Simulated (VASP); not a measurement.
# Ge2SeN2 (Cmc2_1) in VASP: single point with PBE

Aim: the single point of Ge2SeN2 with PBE.

Program: VASP 6.6.1. These are calculated values, not measurements. Logs are shortened: lines on timing, memory, paths and dates and some standing lists are left out, and cuts for length are marked.

**1. The cell of the first run**

Symmetry: Cmc2_1, No. 36, orthorhombic system. The conventional cell has a = 11.278 Å, b = 5.903 Å, c = 5.183 Å, α = 90.00°, β = 90.00°, γ = 90.00°. Within 2.5 Å of Ge (site symmetry 1) lie 3 N at 1.85 to 1.88 Å and 1 Se at 2.38 Å. Se (site symmetry m) has 2 Ge at 2.38 Å and 2 N at 3.21 Å within 3.3 Å. N (site symmetry 1) has 3 Ge at 1.85 to 1.88 Å within 2.5 Å.

**2. Single point, PBE**

INCAR

```
PREC     = Accurate       # precision mode
ENCUT    = 520            # plane-wave cutoff, eV
EDIFF    = 1E-6           # SCF threshold, eV
ISMEAR   = 0              # smearing method
SIGMA    = 0.01           # smearing width, eV
LREAL    = F              # projectors in reciprocal space
LASPH    = T              # aspherical terms in the spheres
NELM     = 100            # most SCF steps
ALGO     = Normal         # electronic algorithm
ISIF     = 2              # what is computed and relaxed
LWAVE    = F              # write WAVECAR
LCHARG   = F              # write CHGCAR
GGA      = PE             # functional
NBANDS   = 55             # bands
LUSENCCL = F
```

KPOINTS

```
Automatic mesh
0
Gamma
  4 4 4
```

POSCAR

```
Ge2SeN2
1.0
    5.6390191657     -2.9515389733      0.0000000000
    5.6390191657      2.9515389733      0.0000000000
    0.0000000000      0.0000000000      5.1832370000
Ge Se N
4 2 4
Direct
    0.3338190000      0.0340300000      0.3337200000
    0.9659700000      0.6661810000      0.3337200000
    0.6661810000      0.9659700000      0.8337200000
    0.0340300000      0.3338190000      0.8337200000
    0.2898020000      0.7101980000      0.1740270000
    0.7101980000      0.2898020000      0.6740270000
    0.3467340000      0.0905590000      0.6812670000
    0.9094410000      0.6532660000      0.6812670000
    0.6532660000      0.9094410000      0.1812670000
    0.0905590000      0.3467340000      0.1812670000
```

Potentials or basis: VASP PAW PBE potentials, release 64 (Ge_d, Se, N).

The run is started by

```sh
$ cat potpaw_PBE.64/Ge_d/POTCAR potpaw_PBE.64/Se/POTCAR potpaw_PBE.64/N/POTCAR > POTCAR
$ mpirun -np 1 vasp_std > vasp.out
```

OUTCAR:

```text
PREC = Accurate
   ENCUT = 520
   EDIFF = 1E-6
   ISMEAR = 0
   LREAL = F
   LASPH = T
   NELM = 100
   ISIF = 2
   GGA = PE

 ion  position               nearest neighbor table
   1  0.334  0.034  0.334-   7 1.85  10 1.86   9 1.88   5 2.38
   2  0.966  0.666  0.334-   8 1.85   9 1.86  10 1.88   5 2.38
   3  0.666  0.966  0.834-   9 1.85   8 1.86   7 1.88   6 2.38
   4  0.034  0.334  0.834-  10 1.85   7 1.86   8 1.88   6 2.38
   5  0.290  0.710  0.174-   1 2.38   2 2.38
   6  0.710  0.290  0.674-   3 2.38   4 2.38
   7  0.347  0.091  0.681-   1 1.85   4 1.86   3 1.88
   8  0.909  0.653  0.681-   2 1.85   3 1.86   4 1.88
   9  0.653  0.909  0.181-   3 1.85   2 1.86   1 1.88
  10  0.091  0.347  0.181-   4 1.85   1 1.86   2 1.88

  LATTYP: Found a base centered orthorhombic cell.
 ALAT       =     5.9030779466
 B/A-ratio  =     1.9105352214
 C/A-ratio  =     0.8780566760

  Lattice vectors:

 A1 = (  -5.6390191657,  -2.9515389733,   0.0000000000)
 A2 = (   5.6390191657,  -2.9515389733,   0.0000000000)
 A3 = (   0.0000000000,   0.0000000000,   5.1832370000)

Analysis of symmetry for initial positions (statically):
=====================================================================
 Subroutine PRICEL returns:
 Original cell was already a primitive cell.

 Routine SETGRP: Setting up the symmetry group for a
 base centered orthorhombic supercell.

 Subroutine GETGRP returns: Found  4 space group operations
 (whereof  2 operations were pure point group operations)
 out of a pool of  8 trial point group operations.

The static configuration has the point symmetry C_1h.
 The point group associated with its full space group is C_2v.

Analysis of symmetry for dynamics (positions and initial velocities):
=====================================================================
 Subroutine PRICEL returns:
 Original cell was already a primitive cell.

 Routine SETGRP: Setting up the symmetry group for a
 base centered orthorhombic supercell.

 Subroutine GETGRP returns: Found  4 space group operations
 (whereof  2 operations were pure point group operations)
 out of a pool of  8 trial point group operations.

The dynamic configuration has the point symmetry C_1h.
 The point group associated with its full space group is C_2v.

 Subroutine INISYM returns: Found  4 space group operations
 (whereof  2 operations are pure point group operations),
[... 113 lines left out ...]
   NFREE  =      0    steps in history (QN), initial steepest desc. (CG)
   ISIF   =      2    stress and relaxation
   ISYM   =      2    0-nonsym 1-usesym 2-fastsym
   POTIM  = 0.5000    time-step for ionic-motion
   TEBEG  =    0.0;   TEEND  =   0.0 temperature during run
   PSTRESS=    0.0 pullay stress
   NELECT =      88.0000    total number of electrons
   NUPDOWN=      -1.0000    fix difference up-down
   EMIN   =  10.00;   EMAX   =-10.00  energy-range for DOS
   EFERMI =   0.00;   METHOD = LEGACY
   ISMEAR =     0;   SIGMA  =   0.01  broadening in eV -4-tet -1-fermi 0-gaus
   EFERMI_NEDOS =   21; number of points for ismear=-14 and -15
   IALGO  =     38    algorithm
   IMIX   =      4    mixing-type and parameters
     AMIX     =   0.40;   BMIX     =  1.00
     AMIX_MAG =   1.60;   BMIX_MAG =  1.00
  volume/ion in A,a.u.               =      17.25       116.43
  Fermi-wavevector in a.u.,A,eV,Ry     =   1.308001  2.471763 23.277746  1.710866
  Thomas-Fermi vector in A             =   2.438697
   LORBIT       =      0    0 simple, 1 ext, 2 COOP (PROOUT), +10 PAW based schemes
   GGA     = PE    functional components
   LHFCALC =     F    Hartree Fock is set to
   AEXX    =    0.0000 exact exchange contribution
   IVDW    =     0    specifies the selected vdW correction
   LEPSILON=     F    determine dielectric tensor
   LRPA    =     F    only Hartree local field effects (RPA)
 non-spin polarized calculation
 Gauss-broadening in eV      SIGMA  =   0.01
  energy-cutoff  :      520.00
  volume of cell :      172.54
 maximum number of plane-waves:      4670
   NGX = 23   NGY = 23   NGZ = 19

 number of electron      88.0000013 magnetization

 Free energy of the ion-electron system (eV)
  ---------------------------------------------------
  ext. energy  EPLUGINS =         0.00000000
  ---------------------------------------------------
  free energy    TOTEN  =       -58.80783157 eV

  energy without entropy =      -58.80783157  energy(sigma->0) =      -58.80783157

 E-fermi :   3.2550     XC(G=0):  -9.7699

 val. band max:        3.2108026248   @ k =   0.5000   0.2500   0.2500
 cond. band min:       4.9129916131   @ k =   0.0000   0.0000   0.0000
 fundamental gap:      1.7021889884
 Fermi energy:         3.2550155940

 k-point     1 :       0.0000    0.0000    0.0000
  band No.  band energies     occupation
      1     -21.3082      2.00000
      2     -21.3016      2.00000
      3     -21.3001      2.00000
      4     -21.2346      2.00000
      5     -21.2235      2.00000
      6     -21.1950      2.00000
[... 1207 lines left out ...]
     54      10.1293      0.00000
     55      10.6617      0.00000

------------------------ aborting loop because EDIFF is reached ----------------------------------------

  FORCE on cell =-STRESS in cart. coord.  units (eV):
  Direction    XX          YY          ZZ          XY          YZ          ZX
  --------------------------------------------------------------------------------------
  -------------------------------------------------------------------------------------
  Total        0.3921935      0.5664477      0.6335041      0.0000000      0.0000000      0.0000000
  in kB        3.6418982      5.2600182      5.8827020      0.0000000      0.0000000      0.0000000
  external PRESSURE =       4.9282062 kB  Pullay stress =       0.0000000 kB

 VOLUME and BASIS-vectors are now :
 -----------------------------------------------------------------------------
  energy-cutoff  :      520.00
  volume of cell :      172.54
      direct lattice vectors                 reciprocal lattice vectors
     5.639019166 -2.951538973  0.000000000     0.088667902 -0.169403150  0.000000000
     5.639019166  2.951538973  0.000000000     0.088667902  0.169403150 -0.000000000
     0.000000000  0.000000000  5.183237000    -0.000000000  0.000000000  0.192929631

 POSITION                                       TOTAL-FORCE (eV/Angst)
 -----------------------------------------------------------------------------------
      2.07431     -0.88484      1.72975        -0.034630     -0.008647     -0.005343
      9.20373     -0.88484      1.72975         0.034630     -0.008647     -0.005343
      9.20373      0.88484      4.32137         0.034630      0.008647     -0.005343
      2.07431      0.88484      4.32137        -0.034630      0.008647     -0.005343
      5.63902      1.24082      0.90202         0.000000     -0.016842     -0.014071
      5.63902     -1.24082      3.49364         0.000000      0.016842     -0.014071
      2.46590     -0.75611      3.53117        -0.001879     -0.007689      0.012379
      8.81213     -0.75611      3.53117         0.001879     -0.007689      0.012379
      8.81213      0.75611      0.93955         0.001879      0.007689      0.012379
      2.46590      0.75611      0.93955        -0.001879      0.007689      0.012379
 -----------------------------------------------------------------------------------
    total drift:                               -0.000001     -0.000000      0.004973

  FREE ENERGIE OF THE ION-ELECTRON SYSTEM (eV)
  ---------------------------------------------------
  free  energy   TOTEN  =       -58.8078315733 eV

  energy  without entropy=      -58.8078315733  energy(sigma->0) =      -58.80783157
```

OSZICAR:

```text
N       E                     dE             d eps       ncg     rms          rms(c)
DAV:   1     0.119395780309E+04    0.11940E+04   -0.40006E+04  3107   0.363E+03
DAV:   2     0.197977346371E+03   -0.99598E+03   -0.94542E+03  2310   0.109E+03
DAV:   3    -0.432187685318E+02   -0.24120E+03   -0.23569E+03  2546   0.260E+02
DAV:   4    -0.665028318205E+02   -0.23284E+02   -0.23010E+02  2924   0.939E+01
DAV:   5    -0.672575648706E+02   -0.75473E+00   -0.75136E+00  2796   0.170E+01    0.178E+01
DAV:   6    -0.586299266196E+02    0.86276E+01   -0.31498E+01  3471   0.415E+01    0.700E+00
DAV:   7    -0.588567031510E+02   -0.22678E+00   -0.41769E+00  2663   0.845E+00    0.468E+00
DAV:   8    -0.588241915642E+02    0.32512E-01   -0.57955E-01  3277   0.561E+00    0.154E+00
DAV:   9    -0.588055443286E+02    0.18647E-01   -0.14497E-01  3573   0.232E+00    0.365E-01
DAV:  10    -0.588070863037E+02   -0.15420E-02   -0.16567E-02  2656   0.717E-01    0.164E-01
DAV:  11    -0.588078218156E+02   -0.73551E-03   -0.25031E-03  2917   0.260E-01    0.993E-02
DAV:  12    -0.588078308318E+02   -0.90162E-05   -0.60310E-04  3349   0.131E-01    0.179E-02
DAV:  13    -0.588078314067E+02   -0.57488E-06   -0.10382E-04  3182   0.118E-01    0.738E-03
DAV:  14    -0.588078313981E+02    0.85884E-08   -0.12620E-05  2668   0.206E-02    0.278E-03
DAV:  15    -0.588078315733E+02   -0.17526E-06   -0.22693E-06  2295   0.854E-03
   1 F= -.58807832E+02 E0= -.58807832E+02  d E =-.228596E-11
```

Wall time 77 s (1 × NVIDIA H100 80GB with 1 thread of AMD EPYC 7R13 (Zen 3), shared host); peak memory 1.4 GiB.

Results:

| Property | Result |
| --- | --- |
| Free energy | -58.8078 eV |
| Pressure | 0.5 GPa |
| Largest force | 0.036 eV/Å |
| Band gap on the k mesh | 1.70 eV (least direct gap 1.83 eV) |

Forces in eV/Å, atoms in the order of the input:
```
Ge  -0.035 -0.009 -0.005
Ge   0.035 -0.009 -0.005
Ge   0.035  0.009 -0.005
Ge  -0.035  0.009 -0.005
Se   0.000 -0.017 -0.014
Se   0.000  0.017 -0.014
N   -0.002 -0.008  0.012
N    0.002 -0.008  0.012
N    0.002  0.008  0.012
N   -0.002  0.008  0.012
```

Levels at points of the mesh, in eV from the valence-band top:
```csv
k point,band 40,band 41,band 42,band 43,band 44,band 45,band 46,band 47,band 48,band 49
"(0.00, 0.00, 0.00)",-1.01,-0.94,-0.34,-0.21,-0.13,1.70,3.06,3.09,4.44,4.65
"(0.50, 0.00, 0.00)",-1.39,-1.26,-1.20,-0.36,-0.05,3.26,3.27,3.85,4.44,5.17
"(0.50, 0.50, 0.00)",-1.49,-0.73,-0.37,-0.06,-0.01,2.90,3.68,4.15,4.79,5.01
"(0.00, 0.00, 0.50)",-1.17,-0.67,-0.67,-0.30,-0.30,2.97,2.97,3.08,3.08,5.82
"(0.50, 0.00, 0.50)",-1.79,-0.59,-0.59,-0.03,-0.03,3.21,3.21,3.85,3.85,5.63
"(0.50, 0.50, 0.50)",-1.37,-1.04,-1.04,-0.52,-0.52,3.63,3.63,3.90,3.90,5.04
```

A k mesh can miss the band edges.
